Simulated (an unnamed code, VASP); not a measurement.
## TaS2 in two plane-wave programs

Wanted: the spread between two codes on one cell, functional and k mesh. Of the first pair: The two relaxations start from unlike cells of this crystal (the structure described is the unnamed code's start), so only their ends are compared.

Program: the unnamed code. Level of theory: plane waves, with VASP 6.6.1 beside it; BLYP with D3(BJ), PBE with D4 and BLYP. Results are calculated unless marked as measured.

### Step 1. Starting point

Symmetry: P-3m1, No. 164, trigonal system. Conventional cell: a = 3.350 Å, b = 3.350 Å, c = 5.860 Å, α = 90.00°, β = 90.00°, γ = 120.00°. Nearest to Ta lie 6 S at 2.43 Å. Nearest to S lie 3 Ta at 2.43 Å. Farther neighbours and most contacts between anions are not listed.

Structure file:

```cif
data_structure
_symmetry_space_group_name_H-M 'P-3m1'
_symmetry_Int_Tables_number 164
_cell_length_a 3.3500
_cell_length_b 3.3500
_cell_length_c 5.8600
_cell_angle_alpha 90.000
_cell_angle_beta 90.000
_cell_angle_gamma 120.000
_cell_volume 56.95
loop_
_atom_site_label
_atom_site_type_symbol
_atom_site_symmetry_multiplicity
_atom_site_Wyckoff_symbol
_atom_site_fract_x
_atom_site_fract_y
_atom_site_fract_z
_atom_site_occupancy
Ta1 Ta 1 a 0.00000 0.00000 0.00000 1
S1 S 2 d 0.33333 0.66667 0.25000 1
```

### Step 2. VASP: relaxation of cell and atoms, BLYP with D3(BJ)

The relaxed volume is the usual yardstick between codes: in a stiff, nearly cubic crystal its relative difference is about their pressure difference at one cell divided by the bulk modulus.

Lines of VASP's logs that name or quote its potential files are left out.

File INCAR:

```
SYSTEM = TaS2
PREC = Accurate
ENCUT = 500
EDIFF = 1E-07
NELM = 120
ISMEAR = 0
SIGMA = 0.1
LREAL = .FALSE.
ALGO = Normal
GGA = B5
ALDAX = 1
AGGAX = 1
AGGAC = 1
ALDAC = 0
IVDW = 12
VDW_S6 = 1
VDW_S8 = 2.6996
VDW_A1 = 0.4298
VDW_A2 = 4.2359
NBANDS = 17
LASPH = .TRUE.
LORBIT = 11
LWAVE = .FALSE.
LCHARG = .FALSE.
ISIF = 3
IBRION = 2
NSW = 80
EDIFFG = -0.005
GGA_COMPAT = .FALSE.
NELMIN = 4
KPAR = 2
```

File POSCAR:

```
TaS2
1.0
    3.3646323352      0.0000000000      0.0000000000
   -1.6823161676      2.9138569729      0.0000000000
    0.0000000000      0.0000000000      5.6326695396
Ta S
1 2
Direct
    0.0000000000      0.0000000000      0.0000000000
    0.3333332759      0.6666665518      0.2726869271
    0.6666667241      0.3333334482      0.7273130729
```

File KPOINTS:

```
Automatic mesh
0
Gamma
12 12 6
0 0 0
```

The projector-augmented-wave data sets are Ta_pv and S (PBE family, release 64).

On the command line:

```bash
mpirun -np 2 vasp_std
```

Numbers of over 12 decimals in the logs are rounded to 6 here.

Log:

```text
[banner, memory and clock lines left out]
running    2 mpi-ranks, on    1 nodes
 distrk:  each k-point on    1 cores,    2 groups
 distr:  one band on    1 cores,    1 groups

 POSCAR found type information on POSCAR TaS
 POSCAR found :  2 types and       3 ions
|                                                                             |
|               ----> ADVICE to this user running VASP <----                  |
|                                                                             |
|     You enforced a specific xc type in the INCAR file but a different       |
|     [... a line on the potential file left out ...]
|     I HOPE YOU KNOW WHAT YOU ARE DOING!                                     |
|                                                                             |

 LDA part: xc-table for (Slater(with rela. corr.)+VWN5), standard interpolation
 POSCAR, INCAR and KPOINTS ok, starting setup
 FFT: planning ... GRIDC
 FFT: planning ... GRID_SOFT
 FFT: planning ... GRID
 WAVECAR not read
 entering main loop
       N       E                     dE             d eps       ncg     rms          rms(c)
DAV:   1     0.150115303476E+03    0.15012E+03   -0.11395E+04  3400   0.119E+03
DAV:   2    -0.159993359466E+02   -0.16611E+03   -0.16347E+03  4410   0.295E+02
DAV:   3    -0.223072547273E+02   -0.63079E+01   -0.62490E+01  4560   0.560E+01
DAV:   4    -0.223737996296E+02   -0.66545E-01   -0.66400E-01  4434   0.628E+00
DAV:   5    -0.223749083492E+02   -0.11087E-02   -0.11086E-02  4794   0.792E-01    0.184E+01
DAV:   6    -0.206205804467E+02    0.17543E+01   -0.88684E+00  3938   0.176E+01    0.992E+00
DAV:   7    -0.205118885061E+02    0.10869E+00   -0.94932E-01  3822   0.566E+00    0.519E+00
DAV:   8    -0.204995639460E+02    0.12325E-01   -0.19058E-01  4476   0.283E+00    0.118E+00
DAV:   9    -0.204969500684E+02    0.26139E-02   -0.13917E-02  4047   0.827E-01    0.535E-01
DAV:  10    -0.204968490309E+02    0.10104E-03   -0.23285E-03  4266   0.300E-01    0.138E-01
DAV:  11    -0.204968359345E+02    0.13096E-04   -0.25948E-04  4088   0.961E-02    0.395E-02
DAV:  12    -0.204968487477E+02   -0.12813E-04   -0.29421E-05  4204   0.420E-02    0.153E-02
DAV:  13    -0.204968478356E+02    0.91200E-06   -0.47421E-06  4068   0.157E-02    0.109E-02
DAV:  14    -0.204968477054E+02    0.13022E-06   -0.43870E-07  4117   0.466E-03    0.193E-03
DAV:  15    -0.204968477081E+02   -0.26862E-08   -0.31943E-08  2037   0.127E-03
   1 F= -.23403851E+02 E0= -.23399761E+02  d E =-.234039E+02
 curvature:   0.00 expect dE= 0.000E+00 dE for cont linesearch  0.000E+00
 trial: gam= 0.00000 g(F)=  0.241E-05 g(S)=  0.258E-05 ort = 0.000E+00 (trialstep = 0.100E+01)
 search vector abs. value=  0.499E-05
 bond charge predicted
       N       E                     dE             d eps       ncg     rms          rms(c)
DAV:   1    -0.204976780204E+02   -0.83031E-03   -0.47170E-04  3583   0.175E-01    0.303E-02
DAV:   2    -0.204976731535E+02    0.48669E-05   -0.24035E-05  4217   0.368E-02    0.132E-02
DAV:   3    -0.204976711825E+02    0.19710E-05   -0.43067E-06  3868   0.163E-02    0.268E-03
DAV:   4    -0.204976709663E+02    0.21625E-06   -0.32032E-07  4274   0.407E-03    0.157E-03
DAV:   5    -0.204976708599E+02    0.10636E-06   -0.16479E-08  1902   0.979E-04    0.759E-04
DAV:   6    -0.204976707553E+02    0.10458E-06   -0.13532E-08  1858   0.878E-04    0.336E-04
DAV:   7    -0.204976707449E+02    0.10428E-07   -0.19697E-09  1837   0.371E-04
   2 F= -.23403851E+02 E0= -.23399760E+02  d E =-.105274E-06
 trial-energy change:   -0.000000  1 .order   -0.000000   -0.000005    0.000004
 step:   0.5552(harm=  0.5552)  dis= 0.00013  next Energy=   -23.403853 (dE=-0.139E-05)
 bond charge predicted
       N       E                     dE             d eps       ncg     rms          rms(c)
DAV:   1    -0.204973070534E+02    0.36370E-03   -0.93068E-05  3561   0.777E-02    0.136E-02
DAV:   2    -0.204973060486E+02    0.10048E-05   -0.47340E-06  4222   0.163E-02    0.590E-03
DAV:   3    -0.204973057177E+02    0.33090E-06   -0.85952E-07  3847   0.727E-03    0.117E-03
DAV:   4    -0.204973057634E+02   -0.45763E-07   -0.55772E-08  1853   0.180E-03
   3 F= -.23403852E+02 E0= -.23399762E+02  d E =-.115213E-05
 curvature:  -0.28 expect dE=-0.825E-06 dE for cont linesearch -0.308E-08
 trial: gam= 0.64222 g(F)=  0.845E-07 g(S)=  0.289E-05 ort =-0.235E-06 (trialstep = 0.911E+00)
 search vector abs. value=  0.473E-05
 reached required accuracy - stopping structural energy minimisation
```

Hardware: 2 MPI ranks of AMD EPYC 9R14 (Zen 4), shared host.

OUTCAR, selected parts (step 2):

```text
ion  position               nearest neighbor table
   1  0.000  0.000  0.000-   2 2.48   3 2.48   3 2.48   2 2.48   2 2.48   3 2.48
   2  0.333  0.667  0.273-   1 2.48   1 2.48   1 2.48
   3  0.667  0.333  0.727-   1 2.48   1 2.48   1 2.48

  LATTYP: Found a hexagonal cell.
 ALAT       =     3.3646323352
 C/A-ratio  =     1.6740817357

 Subroutine GETGRP returns: Found 12 space group operations
 (whereof 12 operations were pure point group operations)

The static configuration has the point symmetry D_3d.

 Found    100 irreducible k-points:

   k-points           NKPTS =    100   k-points in BZ     NKDIM =    100   number of bands    NBANDS=     17

   dimension x,y,z NGX =    28 NGY =   28 NGZ =   42
   dimension x,y,z NGXF=    56 NGYF=   56 NGZF=   84

   ENCUT  =  500.0 eV  36.75 Ry    6.06 a.u.   6.13  6.13 10.27*2*pi/ulx,y,z

   NELECT =      23.0000    total number of electrons

 k-points in reciprocal lattice and weights: Automatic mesh
   0.00000000  0.00000000  0.00000000       0.001
   0.08333333 -0.00000000  0.00000000       0.007
   0.16666667  0.00000000  0.00000000       0.007
   0.25000000  0.00000000  0.00000000       0.007
   0.33333333  0.00000000  0.00000000       0.007
   0.41666667 -0.00000000  0.00000000       0.007
   0.50000000  0.00000000  0.00000000       0.003
   0.08333333  0.08333333  0.00000000       0.007
   0.16666667  0.08333333  0.00000000       0.014
[...]
0.33333333  0.25000000  0.50000000       0.014
   0.33333333  0.33333333  0.50000000       0.002

 Edisp (eV)   -2.90618

 average (electrostatic) potential at core
       1 -37.6700       2 -85.3432       3 -85.3432

 E-fermi :   6.4749

 k-point     1 :       0.0000    0.0000    0.0000
  band No.  band energies     occupation
    ...
      7       2.5910      2.00000
      8       2.5910      2.00000
      9       5.6287      2.00000
     10       5.7788      2.00000
     11       5.7788      2.00000
     12       6.5569      0.24617
     13       6.6111      0.05403
     14       6.6111      0.05402
     15       9.9644      0.00000
     16       9.9644      0.00000
    ...

 k-point     2 :       0.0833   -0.0000    0.0000
  band No.  band energies     occupation
    ...
      8       2.6429      2.00000
      9       4.9824      2.00000
     10       5.3685      2.00000
     11       5.5825      2.00000
     12       6.5073      0.64680
     13       6.9613      0.00000
     14       7.0091      0.00000
     15       9.9117      0.00000
     16      10.0024      0.00000
     17      12.3736      0.00000

 k-point     3 :       0.1667    0.0000    0.0000
  band No.  band energies     occupation
    ...
      8       2.7638      2.00000
      9       3.6533      2.00000
     10       4.8052      2.00000
     11       5.2661      2.00000
     12       6.2968      1.98822
     13       7.4017      0.00000
     14       7.5279      0.00000
     15      10.1706      0.00000
     16      10.1923      0.00000
     17      13.3341      0.00000

 Edisp (eV)   -2.90655

  Total      -0.00283    -0.00283    -0.01279     0.00000     0.00000     0.00000
  in kB      -0.08198    -0.08198    -0.37096     0.00000     0.00000     0.00000
  external pressure =       -0.18 kB  Pullay stress =        0.00 kB

  energy-cutoff  :      500.00
  volume of cell :       55.23
      direct lattice vectors                 reciprocal lattice vectors
     3.364901067  0.000000000  0.000000000     0.297185558  0.171580168  0.000000000
    -1.682450533  2.914089701  0.000000000     0.000000000  0.343160336  0.000000000
     0.000000000  0.000000000  5.632638659     0.000000000 -0.000000000  0.177536686

 POSITION                                       TOTAL-FORCE (eV/Angst)
 -----------------------------------------------------------------------------------
      0.00000      0.00000      0.00000         0.000000      0.000000     -0.000000
      0.00000      1.94273      1.53608         0.000000      0.000000      0.000936
      1.68245      0.97136      4.09656        -0.000000     -0.000000     -0.000936
 -----------------------------------------------------------------------------------
    total drift:                               -0.000000     -0.000000      0.000000

  FREE ENERGIE OF THE ION-ELECTRON SYSTEM (eV)
  ---------------------------------------------------
  free  energy   TOTEN  =       -23.4038523996 eV

  energy  without entropy=      -23.3956712918  energy(sigma->0) =      -23.39976185

 reached required accuracy - stopping structural energy minimisation

 total charge
# of ion       s       p       d       tot
------------------------------------------
    1        0.295   6.203   2.297   8.795
    2        1.368   2.404   0.000   3.772
    3        1.368   2.404   0.000   3.772
--------------------------------------------------
tot          3.031  11.011   2.297  16.339

[... 3 further parts left out ...]
```

### Step 3. The unnamed code: relaxation of cell and atoms, BLYP with D3(BJ)

The unnamed code runs on its default PAW (the set named soft_2) files.

Its own start cell and the same functional (in two slightly different forms), mesh and smearing now go to the unnamed code, which takes its cutoff from its data sets.

File input.yaml:

```yaml
crystal:
  lattice:
    - [3.35, 0.0, 0.0]
    - [-1.675, 2.9011851027, 0.0]
    - [0.0, 0.0, 5.86]
  atoms:
    - { symbol: Ta, position: [0.0, 0.0, 0.0] }
    - { symbol: S, position: [0.3333333333, 0.6666666667, 0.25] }
    - { symbol: S, position: [0.6666666667, 0.3333333333, 0.75] }
kpoints:
  mp_grid: { grid: [12, 12, 6] }
hamiltonian:
  xc: blyp
  dispersion: d3bj
scf:
  occupations: { method: gaussian, width: 0.1 }
output:
  forces: true
  stress: true
  eigenvalues: true
relax:
  adjacent_minimum: "off"
  f_tol: 0.005
  max_steps: 60
  cell: { stress_tol: 0.03 }
```

On the command line:

```bash
dft run input.yaml --threads 4 --pin off --max-ram 8192MiB --backend cpu --events-out ev --progress --plain --runs-dir out
```

Log:

```text
Engine: dft, aarch64-unknown-linux-gnu
Pseudopotentials: kind: paw
Pseudopotential: Ta, paw, valence charge 13, recommended cutoff 420 eV (normal), Ta.paw
Pseudopotential: S, paw, valence charge 6, recommended cutoff 420 eV (normal), S.paw
Functional definition: BLYP
  parameter beta = 0.0042
  parameter a = 0.04918
  parameter b = 0.132
  parameter c = 0.2533
  parameter d = 0.349
  exchange = b88_x(beta = beta)
  correlation = lyp_c(a = a, b = b, c = c, d = d)
Crystal: 3 atoms, lattice volume = 56.953 Å³
Basis set: ecut = 420 eV, 1135 PW (Γ), exchange–correlation on 48×48×80 points (8 copies of the dense FFT grid, shifted against one another)
Bands: 17, of which v1, the nominal top of the filled ones, is band 13 counted from 1 (12 counted from 0)
Symmetry: 12 space group operations
Space group: P-3m1 (ITA 164), of the structure as read, at distance tolerance 3.8e-5 Å
k-points: 100 of 864
Non-local potential: Ta, projectors of the file, l = 0: 3, l = 1: 2, l = 2: 2, l = 3: 1
Non-local potential: S, projectors of the file, l = 0: 2, l = 1: 2, l = 2: 2
PAW form: soft (Blöchl's): semilocal exchange-correlation on the pseudo side does not see the compensation charge
PAW frozen core: Ta, regenerated for the run's functional, and the local potential with it (the file was generated under x = pbe(κ = 0.804, μ = 0.219515), c = pbe(β = 0.066725))
PAW frozen core: S, regenerated for the run's functional, and the local potential with it (the file was generated under x = pbe(κ = 0.804, μ = 0.219515), c = pbe(β = 0.066725))
PAW one-centre angular grid: Ta, 590 points (default); XC on 64 Gauss nodes
PAW one-centre angular grid: S, 110 points (default); XC on 64 Gauss nodes
Initial density: superposition of atomic densities (neutral atoms: chi_scale 0, normalization atom), corrected by the library's trained network
Initial wavefunctions: pseudopotential atomic-orbital guess
Functional: x = b88, c = lyp
SCF iter   1: F=—  HF=-11775.016470 eV  |F-HF|=—  |Δ(HF+E_count)|=         —  Δρ=9.42e-3  dr2=8.97e-2  ethr=1.77e-3  ⟨swp⟩=5.3  Hψ=9434  notcnv=0
preconditioner: auto → LDOS  [metal: Δε(μ)=0.012 eV  Ē_g=9.005 eV  σ=0.100 eV  W_gap=0.07  n_scr=10 (ndim 8)  ℏωp=20.3 eV  f_vac=0.012  D(μ)=1.71/eV (n_scr^D=10)  β→1.0]
SCF iter   2: F=—  HF=-11774.996564 eV  |F-HF|=—  |Δ(HF+E_count)|=   1.99e-2  Δρ=5.15e-3  dr2=2.41e-2  ethr=3.59e-4  ⟨swp⟩=2.0  Hψ=3728  notcnv=0  defer=15
SCF iter   3: F=—  HF=-11774.992039 eV  |F-HF|=—  |Δ(HF+E_count)|=   4.53e-3  Δρ=5.52e-4  dr2=1.70e-4  ethr=9.64e-5  ⟨swp⟩=2.0  Hψ=2335  notcnv=0  defer=15
SCF iter   4: F=—  HF=-11774.992170 eV  |F-HF|=—  |Δ(HF+E_count)|=   1.31e-4  Δρ=1.37e-4  dr2=1.02e-5  ethr=6.80e-7  ⟨swp⟩=2.0  Hψ=2547  notcnv=0  defer=15
SCF iter   5: F=—  HF=-11774.992195 eV  |F-HF|=—  |Δ(HF+E_count)|=   2.52e-5  Δρ=5.46e-5  dr2=2.45e-6  ethr=4.07e-8  ⟨swp⟩=2.0  Hψ=2551  notcnv=0  defer=15
SCF iter   6: F=-11774.992195 eV  HF=-11774.992195 eV  |F-HF|=4.17e-8  |Δ(HF+E_count)|=   5.25e-7  Δρ=1.07e-5  dr2=9.02e-8  ethr=4.00e-10  ⟨swp⟩=5.1  Hψ=8351  notcnv=0
SCF 1 converged in 6 iterations: F = -11774.992195 eV  dr2 = 9.02e-8
  greatest PAW one-centre occupation: 1.000 electrons in one spin orbital (limit 2), on the Ta atom at site 0 (counted from 0), in its partial waves of l = 0
relax step   1: F+E_penalty+E_count = -11774.99219469 eV  Δ(F+E_penalty+E_count) = +0.000e0 eV  max|allowed force component| = 1.517e0 eV/Å  Δτ_max = 0.0000 Å  P = +6.880 GPa  Ω = 56.953 Å³  (6 SCF iters, dr2 threshold 1.00e-7 eV, accepted)
[...]
relax step   3: F+E_penalty+E_count = -11775.14229831 eV  Δ(F+E_penalty+E_count) = -4.683e-2 eV  max|allowed force component| = 5.366e-2 eV/Å  Δτ_max = 0.0661 Å  P = -0.991 GPa  Ω = 55.671 Å³  energy of the carried Pulay correction = +1.682e-4 eV  (6 SCF iters, dr2 threshold 3.00e-7 eV, accepted)
[...]
relax step   4: F+E_penalty+E_count = -11775.14408262 eV  Δ(F+E_penalty+E_count) = -1.784e-3 eV  max|allowed force component| = 5.616e-3 eV/Å  Δτ_max = 0.0029 Å  P = -0.121 GPa  Ω = 55.210 Å³  energy of the carried Pulay correction = +2.297e-4 eV  (6 SCF iters, dr2 threshold 3.00e-7 eV, accepted)
[...]
relax step   5: F+E_penalty+E_count = -11775.14411697 eV  Δ(F+E_penalty+E_count) = -3.436e-5 eV  max|allowed force component| = 6.277e-5 eV/Å  Δτ_max = 0.0007 Å  P = +0.002 GPa  Ω = 55.139 Å³  energy of the carried Pulay correction = +2.392e-4 eV  (5 SCF iters, dr2 threshold 4.86e-8 eV, accepted)
[...]
relax step   6: F+E_penalty+E_count = -11775.14393860 eV  Δ(F+E_penalty+E_count) = +1.784e-4 eV  max|allowed force component| = 1.122e-4 eV/Å  Δτ_max = 0.0000 Å  P = -0.003 GPa  Ω = 55.139 Å³  stress off target by 8.23e-3 GPa  SCF on the basis re-selected at this cell (its energy is not comparable with the rows above)  (6 SCF iters)
basis re-selected at this cell: Δ(F+E_penalty+E_count) = +1.784e-4 eV, ΔP = -0.004 GPa vs the last step (what re-selecting the basis moved, of the pressure what is left beyond the Pulay correction that the steps carried, after the strain that the cell walked since its last selection, with what the two solves' SCF thresholds leave and, on support functions, any second-order correction that the steps lacked; it is no m [...]
SCF converged after 6 iterations
Free energy (F): -11775.143939 eV
Harris-Foulkes:  -11775.143939 eV  (|F-HF|=7.28e-12)
Internal energy: -11775.135736 eV  (E = F + TS)
E sigma→0 (E₀):  -11775.139837 eV
Entropy (-TS):   -0.008202 eV (-2.734 meV/atom)
Fermi energy:    11.666431 eV
--- Per-component energies (eV) ---
  E_band       = -160.123060
  E_kinetic    = 583.868006
  E_local      = -1232.096003  (includes V_loc(G=0)·N_el)
  E_nonlocal   = 72.522674
  E_hartree    = 455.745877
  E_xc         = -408.876456
  E_vxc        = -372.544055  (∫ρ·V_xc dr)
  E_paw        = -9635.876870  (= ΣΔE_a)
  E_vpaw       = -123.365568  (= ΣTr[D̂ρ^β])
  E_aug_tail   = 0.000168  (compensation charges beyond the density's cutoff)
  E_ewald      = -1607.781418
  E_disp       = -2.911963  (pairwise vdW)
  E_core_change = 0.270249  (= ΣΔE_core)
  E_smearing   = -0.008202  (= −TS)
  E_closure    = -0.000000  (closes the sum)
  Σ components = -11775.143939   (vs F -11775.143939, Δ=0.00e0)
--- Forces (eV/Å), atoms counted from 1 ---
  atom   1  Ta    -0.00000000    -0.00000000     0.00000000
  atom   2  S      0.00000000    -0.00000000     0.00011216
  atom   3  S     -0.00000000     0.00000000    -0.00011216
  max |Σ_I F_I| component: 2.31e-18 eV/Å
--- Stress (GPa, compression-positive) ---
        0.000236      -0.000000       0.000000
       -0.000000       0.000236       0.000000
        0.000000       0.000000      -0.008227
  P = ⅓ Tr σ = -0.0026 GPa (-0.026 kbar)
--- Band table (eV; the first three rows and the last of 100) ---
  k-point 0: bands = [... 9 lower, 10.8179, 10.9659, 10.9659, 11.7491, 11.8006, 11.8006, 15.1563, 15.1563]
  k-point 1: bands = [... 9 lower, 9.9603, 10.8851, 10.8851, 11.7874, 11.7874, 12.2612, 15.3289, 15.3289]
  k-point 2: bands = [... 9 lower, 8.6757, 10.7326, 10.7326, 11.7601, 11.7601, 12.6675, 15.6906, 15.6906]
  k-point 99: bands = [... 9 lower, 7.6755, 8.2416, 8.2416, 12.8668, 12.8668, 13.0967, 16.8466, 16.8466]
--- Relaxed structure (5 steps of the walk, 5 accepted, 1 SCFs on fresh bases) ---
  F+E_penalty+E_count = -11775.14393860 eV   max|allowed force component| = 1.122e-4 eV/Å   (the final SCF, on the basis selected at the relaxed cell)
  cell:  # Å, volume = 55.1388 Å³
    - [3.362623, 0, -1.3145294664685705e-17]
    - [-1.681312, 2.912117, 6.572647332342861e-18]
    - [-2.299445574172072e-17, 0, 5.630803]
  atoms:
    - { symbol: Ta, position: [0, 0, -7.709059815738797e-19] }
    - { symbol: S, position: [0.333333, 0.666667, 0.272519] }
    - { symbol: S, position: [0.666667, 0.333333, 0.727481] }
```

Elapsed: 15 s, on 4 threads of Arm Neoverse N1, shared host; peak memory 0.42 GiB.

### Step 4. Side by side

Known differences besides the potentials themselves: the data sets hold 25 valence electrons in the unnamed code (on its default PAW (the set named soft_2) files) and 23 in VASP; the cutoff is 420 eV in the unnamed code and 500 eV in VASP; the unnamed code makes its cores anew for this functional, VASP keeps those of its PBE data sets; VASP's log shows a relativistic correction to its local exchange, the unnamed code's none; the unnamed code adds a Pulay correction to the stress that steers its cell, VASP none. Total energies have different zeros and are not compared.

Both answers:

```csv
quantity,unnamed code,VASP,difference
volume (Å³),55.14,55.23,-0.17 %
"edge a after relaxation, in the typed setting (Å)",3.363,3.365,-0.07 %
"edge c after relaxation, in the typed setting (Å)",5.631,5.633,-0.03 %
```

(Continued in part 2 of 2.)

[Lines on the potential files, build, host, timing and source positions are cut from VASP's logs without a mark.]

[Logs are printed without paths, hosts, clocks, repeated set-up lines and the standing remarks that a program may print on its own settings, such as how far it seeks lower states.]

[Hosts, paths, dates, database ids (printed as entryN), source tags and the programs' standing remarks are cut or masked in the printed files.]

[VASP runs that did not converge can be left out without a line of their own.]
